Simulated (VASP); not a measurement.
# Sr4GaSi3 (Pmm2) in VASP: single point with PBEsol

Aim: the single point of Sr4GaSi3 with PBEsol.

Program: VASP 6.6.1. These are calculated values, not measurements. Logs are shortened: lines on timing, memory, paths and dates and some standing lists are left out, and cuts for length are marked.

### Step 1. The cell of the first run

It takes space group Pmm2 (No. 25, orthorhombic). Conventional cell: a = 4.099 Å, b = 5.207 Å, c = 11.583 Å, α = 90.00°, β = 90.00°, γ = 90.00°. Sr (site symmetry mm2) has 6 Si at 3.15 to 3.39 Å and 4 Sr at 3.49 to 4.10 Å and 1 Ga at 3.79 Å within 4.1 Å. Sr (site symmetry mm2) has 5 Si at 3.41 to 3.78 Å and 2 Ga at 3.43 Å and 8 Sr at 3.92 to 4.29 Å within 4.5 Å. Within 4.5 Å of Sr (site symmetry mm2) lie 3 Si at 3.42 to 3.62 Å and 4 Ga at 3.49 Å and 8 Sr at 3.92 to 4.27 Å. Within 4.4 Å of Sr (site symmetry mm2) lie 7 Si at 3.34 to 3.55 Å and 8 Sr at 3.49 to 4.29 Å. Ga (site symmetry mm2) has 2 Si at 2.49 Å within 3.3 Å. Within 3.0 Å of Si (site symmetry mm2) lie 2 Si at 2.30 Å. Within 3.0 Å of Si (site symmetry mm2) lie 2 Si at 2.30 Å. Si (site symmetry mm2) has 2 Ga at 2.49 Å and 7 Sr at 3.41 to 3.62 Å within 3.7 Å.

### Step 2. Single point, PBEsol (strained)

INCAR reads:

```
PREC = Accurate ; ENCUT = 520
EDIFF = 1E-6 ; ISMEAR = 0
SIGMA = 0.1 ; LREAL = False
LASPH = True ; NELM = 80
ALGO = Fast ; ISIF = 2
LWAVE = False ; LCHARG = False
GGA = PS ; NBANDS = 42
```

KPOINTS reads:

```
Automatic mesh
0
Gamma
  8 8 4
```

POSCAR reads:

```
Sr4GaSi3
1.0
    4.0988404700      0.0000000000      0.0000000000
    0.0000000000      5.2067574760      0.0000000000
    0.0000000000      0.0000000000     11.5832976140
Sr Ga Si
4 1 3
Direct
    0.0000000000      0.0000000000      0.3837407803
    0.0000000000      0.5000000000      0.8631408013
    0.5000000000      0.5000000000      0.1513737765
    0.5000000000      0.0000000000      0.6277187405
    0.0000000000      0.0000000000      0.0563303364
    0.0000000000      0.5000000000      0.5366319339
    0.5000000000      0.5000000000      0.4470106687
    0.5000000000      0.0000000000      0.9340499424
```

Potentials or basis: VASP PAW PBE potentials, release 64 (Sr_sv, Ga_d, Si).

Command:

```sh
$ cat potpaw_PBE.64/Sr_sv/POTCAR potpaw_PBE.64/Ga_d/POTCAR potpaw_PBE.64/Si/POTCAR > POTCAR
$ mpirun -np 1 vasp_std > vasp.out
```

OUTCAR:

```text
PREC = Accurate
   ENCUT = 520
   EDIFF = 1E-6
   ISMEAR = 0
   LREAL = False
   LASPH = True
   NELM = 80
   ISIF = 2
   GGA = PS

 ion  position               nearest neighbor table
   1  0.000  0.000  0.384-   6 3.15   6 3.15   7 3.39   7 3.39   7 3.39   7 3.39   4 3.49   4 3.49
                             5 3.79   3 4.27   3 4.27   3 4.27   3 4.27
   2  0.000  0.500  0.863-   8 3.41   8 3.41   8 3.41   8 3.41   5 3.43   5 3.43   6 3.78   3 3.92
                             3 3.92   4 4.29   4 4.29   4 4.29   4 4.29
   3  0.500  0.500  0.151-   7 3.42   5 3.49   5 3.49   5 3.49   5 3.49   8 3.62   8 3.62   2 3.92
                             2 3.92   1 4.27   1 4.27   1 4.27   1 4.27
   4  0.500  0.000  0.628-   7 3.34   7 3.34   6 3.48   6 3.48   6 3.48   6 3.48   1 3.49   1 3.49
                             8 3.55   2 4.29   2 4.29   2 4.29   2 4.29
   5  0.000  0.000  0.056-   8 2.49   8 2.49   2 3.43   2 3.43   3 3.49   3 3.49   3 3.49   3 3.49
                             1 3.79
   6  0.000  0.500  0.537-   7 2.30   7 2.30   1 3.15   1 3.15   4 3.48   4 3.48   4 3.48   4 3.48
                             2 3.78
   7  0.500  0.500  0.447-   6 2.30   6 2.30   4 3.34   4 3.34   1 3.39   1 3.39   1 3.39   1 3.39
                             3 3.42
   8  0.500  0.000  0.934-   5 2.49   5 2.49   2 3.41   2 3.41   2 3.41   2 3.41   4 3.55   3 3.62
                             3 3.62

  LATTYP: Found a simple orthorhombic cell.
 ALAT       =     4.0988404700
 B/A-ratio  =     1.2703001042
 C/A-ratio  =     2.8259937655

  Lattice vectors:

 A1 = (   4.0988404700,   0.0000000000,   0.0000000000)
 A2 = (   0.0000000000,   5.2067574760,   0.0000000000)
 A3 = (   0.0000000000,   0.0000000000,  11.5832976140)

Analysis of symmetry for initial positions (statically):
=====================================================================
 Subroutine PRICEL returns:
 Original cell was already a primitive cell.

 Routine SETGRP: Setting up the symmetry group for a
 simple orthorhombic supercell.

 Subroutine GETGRP returns: Found  4 space group operations
 (whereof  4 operations were pure point group operations)
 out of a pool of  8 trial point group operations.

The static configuration has the point symmetry C_2v.

Analysis of symmetry for dynamics (positions and initial velocities):
=====================================================================
 Subroutine PRICEL returns:
 Original cell was already a primitive cell.

 Routine SETGRP: Setting up the symmetry group for a
 simple orthorhombic supercell.

[... 124 lines left out ...]
   POTIM  = 0.5000    time-step for ionic-motion
   TEBEG  =    0.0;   TEEND  =   0.0 temperature during run
   PSTRESS=    0.0 pullay stress
   NELECT =      65.0000    total number of electrons
   NUPDOWN=      -1.0000    fix difference up-down
   EMIN   =  10.00;   EMAX   =-10.00  energy-range for DOS
   EFERMI =   0.00;   METHOD = LEGACY
   ISMEAR =     0;   SIGMA  =   0.10  broadening in eV -4-tet -1-fermi 0-gaus
   EFERMI_NEDOS =   21; number of points for ismear=-14 and -15
   IALGO  =     68    algorithm
   IMIX   =      4    mixing-type and parameters
     AMIX     =   0.40;   BMIX     =  1.00
     AMIX_MAG =   1.60;   BMIX_MAG =  1.00
  volume/ion in A,a.u.               =      30.90       208.53
  Fermi-wavevector in a.u.,A,eV,Ry     =   1.048799  1.981943 14.966138  1.099980
  Thomas-Fermi vector in A             =   2.183736
   LORBIT       =      0    0 simple, 1 ext, 2 COOP (PROOUT), +10 PAW based schemes
   GGA     = PS    functional components
   LHFCALC =     F    Hartree Fock is set to
   AEXX    =    0.0000 exact exchange contribution
   IVDW    =     0    specifies the selected vdW correction
   LEPSILON=     F    determine dielectric tensor
   LRPA    =     F    only Hartree local field effects (RPA)
 non-spin polarized calculation
 RMM-DIIS sequential band-by-band and
 Gauss-broadening in eV      SIGMA  =   0.10
  energy-cutoff  :      520.00
  volume of cell :      247.21
 maximum number of plane-waves:      6687
   NGX = 15   NGY = 19   NGZ = 43

 number of electron      65.0000001 magnetization

 Free energy of the ion-electron system (eV)
  ---------------------------------------------------
  ext. energy  EPLUGINS =         0.00000000
  ---------------------------------------------------
  free energy    TOTEN  =       -30.70733026 eV

  energy without entropy =      -30.68665583  energy(sigma->0) =      -30.69699305

 E-fermi :   3.2149     XC(G=0):  -8.7936

 val. band max:        3.2081286484   @ k =   0.1250   0.1250   0.0000
 cond. band min:       3.2161919305   @ k =   0.0000   0.1250   0.2500
 fundamental gap:      0.0080632821
 Fermi energy:         3.2148870942

 k-point     1 :       0.0000    0.0000    0.0000
  band No.  band energies     occupation
      1     -32.5810      2.00000
      2     -32.5515      2.00000
      3     -32.5227      2.00000
      4     -32.3396      2.00000
      5     -14.8361      2.00000
      6     -14.6813      2.00000
[... 1069 lines left out ...]
     41       6.5271      0.00000
     42       6.7554      0.00000

 [... further k-points ...]

------------------------ aborting loop because EDIFF is reached ----------------------------------------

  FORCE on cell =-STRESS in cart. coord.  units (eV):
  Direction    XX          YY          ZZ          XY          YZ          ZX
  --------------------------------------------------------------------------------------
  -------------------------------------------------------------------------------------
  Total        1.6261675    -10.2442540     -1.0429897      0.0000000      0.0000000      0.0000000
  in kB       10.5393852    -66.3942304     -6.7597406      0.0000000      0.0000000      0.0000000
  external PRESSURE =     -20.8715286 kB  Pullay stress =       0.0000000 kB

 VOLUME and BASIS-vectors are now :
 -----------------------------------------------------------------------------
  energy-cutoff  :      520.00
  volume of cell :      247.21
      direct lattice vectors                 reciprocal lattice vectors
     4.098840470  0.000000000  0.000000000     0.243971437  0.000000000  0.000000000
     0.000000000  5.206757476  0.000000000     0.000000000  0.192058110  0.000000000
     0.000000000  0.000000000 11.583297614     0.000000000  0.000000000  0.086331201

 POSITION                                       TOTAL-FORCE (eV/Angst)
 -----------------------------------------------------------------------------------
      0.00000      0.00000      4.44498         0.000000      0.000000     -0.915954
      0.00000      2.60338      9.99802         0.000000      0.000000     -0.161059
      2.04942      2.60338      1.75341         0.000000      0.000000     -0.069674
      2.04942      0.00000      7.27105         0.000000      0.000000      0.579432
      0.00000      0.00000      0.65249         0.000000      0.000000      0.316322
      0.00000      2.60338      6.21597         0.000000      0.000000      2.322944
      2.04942      2.60338      5.17786         0.000000      0.000000     -1.841743
      2.04942      0.00000     10.81938         0.000000      0.000000     -0.230266
 -----------------------------------------------------------------------------------
    total drift:                                0.000000      0.000000      0.005053

  FREE ENERGIE OF THE ION-ELECTRON SYSTEM (eV)
  ---------------------------------------------------
  free  energy   TOTEN  =       -30.7073302630 eV

  energy  without entropy=      -30.6866558322  energy(sigma->0) =      -30.69699305
```

OSZICAR:

```text
N       E                     dE             d eps       ncg     rms          rms(c)
DAV:   1     0.507729281872E+03    0.50773E+03   -0.27262E+04  6300   0.152E+03
DAV:   2     0.337310641547E+02   -0.47400E+03   -0.45277E+03  6852   0.378E+02
DAV:   3    -0.281850191659E+02   -0.61916E+02   -0.59740E+02  8836   0.119E+02
[... 35 lines left out ...]
RMM:  39    -0.307073257487E+02   -0.15663E-05   -0.16329E-05  6570   0.150E-02    0.726E-04
RMM:  40    -0.307073270729E+02   -0.13242E-05   -0.13748E-05  6164   0.141E-02    0.424E-04
RMM:  41    -0.307073282805E+02   -0.12076E-05   -0.12596E-05  5911   0.132E-02    0.428E-04
RMM:  42    -0.307073293427E+02   -0.10622E-05   -0.10912E-05  5609   0.124E-02    0.708E-04
RMM:  43    -0.307073302630E+02   -0.92034E-06   -0.96349E-06  5451   0.117E-02
   1 F= -.30707330E+02 E0= -.30696993E+02  d E =-.206744E-01
```

stdout:

```text
POSCAR found type information on POSCAR SrGaSi
 POSCAR found :  3 types and       8 ions
 scaLAPACK will be used
 -----------------------------------------------------------------------------
|                                                                             |
|                                                                             |
|     You enforced a specific xc type in the INCAR file but a different       |
[... 19 lines left out ...]
WARNING in EDDRMM: call to ZHEGV failed, returncode =   8  4     27
WARNING in EDDRMM: call to ZHEGV failed, returncode =   8  4     27
WARNING in EDDRMM: call to ZHEGV failed, returncode =   6  3     17
WARNING in EDDRMM: call to ZHEGV failed, returncode =   6  3     30
WARNING in EDDRMM: call to ZHEGV failed, returncode =   6  3     22
WARNING in EDDRMM: call to ZHEGV failed, returncode =   6  3     29
WARNING in EDDRMM: call to ZHEGV failed, returncode =   8  4     38
```

Run time: 78 min. Hardware: 1 thread of Intel Xeon 8259CL, shared host; peak memory 0.8 GiB.

Results:

```yaml
Free_energy: -30.7073 eV
Pressure: -2.1 GPa
Largest_force: 2.323 eV/Å
Band_gap_on_the_k_mesh: zero (an odd number of electrons rules out a gap without spin polarisation)
```

Forces in eV/Å, atoms in the order of the input:
```
Sr   0.000  0.000 -0.916
Sr   0.000  0.000 -0.161
Sr   0.000  0.000 -0.070
Sr   0.000  0.000  0.579
Ga   0.000  0.000  0.316
Si   0.000  0.000  2.323
Si   0.000  0.000 -1.842
Si   0.000  0.000 -0.230
```

Caveat: the cell differs from its parent crystal (strained); the PAW data sets were made with another functional, which shifts forces and pressure a little.
